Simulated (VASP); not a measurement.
# LiMg (Pm-3m) in VASP: further runs

The runs below take LiMg through single point, relaxation of cell and atoms, with PBEsol.

Everything below comes from runs of VASP 6.6.1. Logs are shortened: lines on timing, memory, paths and dates and some standing lists are left out, and cuts for length are marked.

### Step 1. Starting point

It takes space group Pm-3m (No. 221, cubic). The conventional cell has a = 3.415 Å, b = 3.415 Å, c = 3.415 Å, α = 90.00°, β = 90.00°, γ = 90.00°. Li (site symmetry m-3m) is surrounded by 8 Mg at 2.96 Å. Mg (site symmetry m-3m) is surrounded by 8 Li at 2.96 Å.

The cell comes from a database or a generator and needn't be the stable form of this composition.

### Step 2. Single point, PBEsol

Input file INCAR:

```
PREC = Accurate
ENCUT = 520
EDIFF = 1E-6
ISMEAR = 0
SIGMA = 0.1
LREAL = F
LASPH = T
NELM = 100
ALGO = Normal
ISIF = 2
LWAVE = F
LCHARG = F
GGA = PS
NBANDS = 10
```

Input file KPOINTS:

```
regular mesh
0
Gamma
  12 12 12
```

Input file POSCAR:

```
LiMg
1.0
    3.4153260000      0.0000000000      0.0000000000
    0.0000000000      3.4153260000      0.0000000000
    0.0000000000      0.0000000000      3.4153260000
Li Mg
1 1
Direct
    0.0000000000      0.0000000000      0.0000000000
    0.5000000000      0.5000000000      0.5000000000
```

Potentials or basis: VASP PAW PBE potentials, release 64 (Li_sv, Mg).

Started as:

```sh
cat potpaw_PBE.64/Li_sv/POTCAR potpaw_PBE.64/Mg/POTCAR > POTCAR
mpirun -np 1 vasp_std > vasp.out
```

OUTCAR:

```text
PREC = Accurate
   ENCUT = 520
   EDIFF = 1E-6
   ISMEAR = 0
   LREAL = F
   LASPH = T
   NELM = 100
   ISIF = 2
   GGA = PS

 ion  position               nearest neighbor table
   1  0.000  0.000  0.000-   2 2.96   2 2.96   2 2.96   2 2.96   2 2.96   2 2.96   2 2.96   2 2.96

   2  0.500  0.500  0.500-   1 2.96   1 2.96   1 2.96   1 2.96   1 2.96   1 2.96   1 2.96   1 2.96

  LATTYP: Found a simple cubic cell.
 ALAT       =     3.4153260000

  Lattice vectors:

 A1 = (   3.4153260000,   0.0000000000,   0.0000000000)
 A2 = (   0.0000000000,   3.4153260000,   0.0000000000)
 A3 = (   0.0000000000,   0.0000000000,   3.4153260000)

Analysis of symmetry for initial positions (statically):
=====================================================================
 Subroutine PRICEL returns:
 Original cell was already a primitive cell.

 Routine SETGRP: Setting up the symmetry group for a
 simple cubic supercell.

 Subroutine GETGRP returns: Found 48 space group operations
 (whereof 48 operations were pure point group operations)
 out of a pool of 48 trial point group operations.

The static configuration has the point symmetry O_h .

Analysis of symmetry for dynamics (positions and initial velocities):
=====================================================================
 Subroutine PRICEL returns:
 Original cell was already a primitive cell.

 Routine SETGRP: Setting up the symmetry group for a
 simple cubic supercell.

 Subroutine GETGRP returns: Found 48 space group operations
 (whereof 48 operations were pure point group operations)
 out of a pool of 48 trial point group operations.

The dynamic configuration has the point symmetry O_h .

 Subroutine INISYM returns: Found 48 space group operations
 (whereof 48 operations are pure point group operations),
 and found     1 'primitive' translations

----------------------------------------------------------------------------------------

                                     Primitive cell

  volume of cell :      39.8379

  direct lattice vectors                    reciprocal lattice vectors
     3.415326000  0.000000000  0.000000000     0.292797818  0.000000000  0.000000000
     0.000000000  3.415326000  0.000000000     0.000000000  0.292797818  0.000000000
     0.000000000  0.000000000  3.415326000     0.000000000  0.000000000  0.292797818

  length of vectors
     3.415326000  3.415326000  3.415326000     0.292797818  0.292797818  0.292797818

  position of ions in fractional coordinates (direct lattice)
     0.000000000  0.000000000  0.000000000
     0.500000000  0.500000000  0.500000000

  ion indices of the primitive-cell ions
   primitive index   ion index
[... 80 lines left out ...]
   ISIF   =      2    stress and relaxation
   ISYM   =      2    0-nonsym 1-usesym 2-fastsym
   POTIM  = 0.5000    time-step for ionic-motion
   TEBEG  =    0.0;   TEEND  =   0.0 temperature during run
   PSTRESS=    0.0 pullay stress
   NELECT =       5.0000    total number of electrons
   NUPDOWN=      -1.0000    fix difference up-down
   EMIN   =  10.00;   EMAX   =-10.00  energy-range for DOS
   EFERMI =   0.00;   METHOD = LEGACY
   ISMEAR =     0;   SIGMA  =   0.10  broadening in eV -4-tet -1-fermi 0-gaus
   EFERMI_NEDOS =   21; number of points for ismear=-14 and -15
   IALGO  =     38    algorithm
   IMIX   =      4    mixing-type and parameters
     AMIX     =   0.40;   BMIX     =  1.00
     AMIX_MAG =   1.60;   BMIX_MAG =  1.00
  volume/ion in A,a.u.               =      19.92       134.42
  Fermi-wavevector in a.u.,A,eV,Ry     =   0.819658  1.548929  9.140927  0.671839
  Thomas-Fermi vector in A             =   1.930502
   LORBIT       =      0    0 simple, 1 ext, 2 COOP (PROOUT), +10 PAW based schemes
   GGA     = PS    functional components
   LHFCALC =     F    Hartree Fock is set to
   AEXX    =    0.0000 exact exchange contribution
   IVDW    =     0    specifies the selected vdW correction
   LEPSILON=     F    determine dielectric tensor
   LRPA    =     F    only Hartree local field effects (RPA)
 non-spin polarized calculation
 Gauss-broadening in eV      SIGMA  =   0.10
  energy-cutoff  :      520.00
  volume of cell :       39.84
 maximum number of plane-waves:      1108
 NGX is ok and might be reduce to    28
   NGX = 13   NGY = 13   NGZ = 13

 number of electron       4.9999996 magnetization

 Free energy of the ion-electron system (eV)
  ---------------------------------------------------
  ext. energy  EPLUGINS =         0.00000000
  ---------------------------------------------------
  free energy    TOTEN  =        -3.81055373 eV

  energy without entropy =       -3.80703223  energy(sigma->0) =       -3.80879298

 E-fermi :   1.8359     XC(G=0):  -8.1036

 val. band max:        1.8081042400   @ k =   0.5000   0.3333   0.3333
 cond. band min:       1.9216129020   @ k =   0.3333   0.3333   0.0000
 fundamental gap:      0.1135086620
 Fermi energy:         1.8359065145

 k-point     1 :       0.0000    0.0000    0.0000
  band No.  band energies     occupation
      1     -43.6248      2.00000
      2      -3.7587      2.00000
      3       6.9387      0.00000
      4       6.9387      0.00000
      5       6.9387      0.00000
      6       7.7379      0.00000
      7       7.7379      0.00000
      8      13.5379      0.00000
      9      17.8539      0.00000
     10      17.8580      0.00000
[... 287 lines left out ...]
 k-point    24 :       0.4167    0.3333    0.0000
  band No.  band energies     occupation
      1     -43.6216      2.00000
      2      -0.6166      2.00000
      3       1.2895      2.00000
      4       3.7973      0.00000
      5       5.7040      0.00000
      6      10.1631      0.00000
      7      12.3719      0.00000
      8      12.4106      0.00000
      9      13.8965      0.00000
     10      14.3502      0.00000

 [... further k-points ...]
[... 5 lines left out ...]
  --------------------------------------------------------------------------------------
  -------------------------------------------------------------------------------------
  Total       -0.0251024     -0.0251024     -0.0251024     -0.0000000     -0.0000000      0.0000000
  in kB       -1.0095518     -1.0095518     -1.0095518     -0.0000000     -0.0000000      0.0000000
  external PRESSURE =      -1.0095518 kB  Pullay stress =       0.0000000 kB

 VOLUME and BASIS-vectors are now :
 -----------------------------------------------------------------------------
  energy-cutoff  :      520.00
  volume of cell :       39.84
      direct lattice vectors                 reciprocal lattice vectors
     3.415326000  0.000000000  0.000000000     0.292797818  0.000000000  0.000000000
     0.000000000  3.415326000  0.000000000     0.000000000  0.292797818  0.000000000
     0.000000000  0.000000000  3.415326000     0.000000000  0.000000000  0.292797818

 POSITION                                       TOTAL-FORCE (eV/Angst)
 -----------------------------------------------------------------------------------
      0.00000      0.00000      0.00000         0.000000      0.000000      0.000000
      1.70766      1.70766      1.70766         0.000000      0.000000      0.000000
 -----------------------------------------------------------------------------------
    total drift:                               -0.000000     -0.000000     -0.000000

  FREE ENERGIE OF THE ION-ELECTRON SYSTEM (eV)
  ---------------------------------------------------
  free  energy   TOTEN  =        -3.8105537256 eV

  energy  without entropy=       -3.8070322304  energy(sigma->0) =       -3.80879298
```

Wall time 11 s (1 thread of Intel Xeon Platinum 8559C (Emerald Rapids), shared host); peak memory 0.17 GiB.

What came out:

```yaml
Free_energy: -3.8106 eV
Band_gap_on_the_k_mesh: none (metal or under the smearing width)
```

Levels at points of the mesh, in eV from the Fermi level:
| k point | band 1 | band 2 | band 3 | band 4 | band 5 | band 6 | band 7 | band 8 |
| --- | --- | --- | --- | --- | --- | --- | --- | --- |
| (0.00, 0.00, 0.00) | -45.46 | -5.59 | 5.10 | 5.10 | 5.10 | 5.90 | 5.90 | 11.70 |
| (0.50, 0.00, 0.00) | -45.46 | -3.35 | -2.00 | 7.49 | 7.49 | 8.29 | 8.68 | 8.68 |
| (0.50, 0.50, 0.00) | -45.46 | -0.59 | -0.59 | 0.32 | 2.17 | 10.01 | 11.39 | 11.39 |
| (0.50, 0.50, 0.50) | -45.46 | 2.30 | 2.30 | 2.30 | 2.62 | 2.62 | 2.62 | 4.67 |

Caveat: the cutoff is under 1.25 times the usual one of these potentials, so pressure, stress and relaxed cells hold a basis-set (Pulay) error; the PAW data sets were made with another functional, which shifts forces and pressure a little.

### Step 3. Relaxation of cell and atoms, PBEsol

Input file INCAR:

```
ALGO = Normal
EDIFF = 1E-6
EDIFFG = -0.005
ENCUT = 600
GGA = PS
IBRION = 2
ISIF = 3
ISMEAR = 0
LASPH = True
LCHARG = False
LREAL = False
LWAVE = False
NELM = 100
NSW = 100
PREC = Accurate
SIGMA = 0.1
```

Input file KPOINTS:

```
k-points
0
Gamma
  12 12 12
```

POSCAR is that of step 2.

Potentials or basis: VASP PAW PBE potentials, release 64 (Li_sv, Mg).

Started as:

```sh
cat potpaw_PBE.64/Li_sv/POTCAR potpaw_PBE.64/Mg/POTCAR > POTCAR
mpirun -np 1 vasp_std > vasp.out
```

Wall time 16 s (1 thread of Intel Xeon Platinum 8559C (Emerald Rapids), shared host); peak memory 0.18 GiB.

The run converged. Its results:

```
Free energy                            : -3.8113 eV
Relaxed volume                         : 19.85 Å³/atom
Relaxed cell                           : a = 3.411 Å, b = 3.411 Å, c = 3.411 Å, α = 90.00°, β = 90.00°, γ = 90.00°
Space group after relaxing (to 0.05 Å) : Pm-3m (No. 221)
Energy gained by relaxing              : 0.0 meV/atom
Ionic steps                            : 3
Pressure after relaxing                : 0.0 GPa
Band gap on the k mesh                 : none (metal or under the smearing width)
```

Final structure:
```
Li Mg
1.0
     3.41147    0.00000    0.00000
     0.00000    3.41147    0.00000
     0.00000    0.00000    3.41147
Li Mg
1 1
Direct
  0.00000 0.00000 0.00000
  0.50000 0.50000 0.50000
```

Levels at points of the mesh, in eV from the Fermi level:
| k point | band 1 | band 2 | band 3 | band 4 | band 5 | band 6 |
| --- | --- | --- | --- | --- | --- | --- |
| (0.00, 0.00, 0.00) | -45.46 | -5.60 | 5.12 | 5.12 | 5.12 | 5.91 |
| (0.50, 0.00, 0.00) | -45.45 | -3.35 | -2.00 | 7.50 | 7.50 | 8.31 |
| (0.50, 0.50, 0.00) | -45.45 | -0.59 | -0.59 | 0.33 | 2.18 | 10.03 |
| (0.50, 0.50, 0.50) | -45.45 | 2.30 | 2.30 | 2.30 | 2.63 | 2.63 |

Caveat: the cutoff is under 1.25 times the usual one of these potentials, so pressure, stress and relaxed cells hold a basis-set (Pulay) error; the PAW data sets were made with another functional, which shifts forces and pressure a little.

### Step 4. Single point, PBEsol

Input file INCAR:

```
PREC     = Accurate       # precision mode
ENCUT    = 520            # plane-wave cutoff, eV
EDIFF    = 1E-7           # SCF threshold, eV
ISMEAR   = 0              # smearing method
SIGMA    = 0.1            # smearing width, eV
LREAL    = False          # projectors in reciprocal space
LASPH    = True           # aspherical terms in the spheres
NELM     = 100            # most SCF steps
ALGO     = Normal         # electronic algorithm
ISIF     = 2              # what is computed and relaxed
LWAVE    = False          # write WAVECAR
LCHARG   = False          # write CHGCAR
GGA      = PS             # functional
NBANDS   = 10             # bands
```

Input file KPOINTS:

```
regular mesh
0
Gamma
  6 6 6
```

POSCAR is that of step 3.

Started as:

```sh
cat potpaw_PBE.64/Li_sv/POTCAR potpaw_PBE.64/Mg/POTCAR > POTCAR
mpirun -np 1 vasp_std > vasp.out
```

Run time: 6.7 s. Hardware: 1 thread of Intel Xeon Platinum 8559C (Emerald Rapids), shared host; peak memory 0.15 GiB.

Results (log left out):

| Quantity | Value |
| --- | --- |
| Free energy | -3.7572 eV |
| Band gap on the k mesh | none (metal or under the smearing width) |

Levels at points of the mesh, in eV from the Fermi level:
```tsv
k point	band 1	band 2	band 3	band 4	band 5	band 6
(0.00, 0.00, 0.00)	-45.48	-5.62	5.08	5.08	5.08	5.88
(0.50, 0.00, 0.00)	-45.48	-3.37	-2.02	7.47	7.47	8.27
(0.50, 0.50, 0.00)	-45.47	-0.61	-0.61	0.29	2.15	9.99
(0.50, 0.50, 0.50)	-45.47	2.28	2.28	2.28	2.59	2.59
```

Caveat: the cutoff is under 1.25 times the usual one of these potentials, so pressure, stress and relaxed cells hold a basis-set (Pulay) error; the PAW data sets were made with another functional, which shifts forces and pressure a little.

### Step 5. Summary

| task | cell | k mesh | cutoff (eV) | gap on the mesh (eV) |
| --- | --- | --- | --- | --- |
| single point | as given | 12 × 12 × 12 | 520 | none |
| relaxation of cell and atoms | relaxed | 12 × 12 × 12 | 600 | none |
| single point | as given | 6 × 6 × 6 | 520 | none |

Alike in all rows: level PBEsol; potentials or basis VASP PAW PBE potentials, release 64 (Li_sv, Mg); no spin polarisation; smearing gaussian 0.1 eV.

Caveats: the cutoff is under 1.25 times the usual one of these potentials, so pressure, stress and relaxed cells hold a basis-set (Pulay) error; the PAW data sets were made with another functional, which shifts forces and pressure a little.

Absolute energies hang on the potentials; compare differences alone.
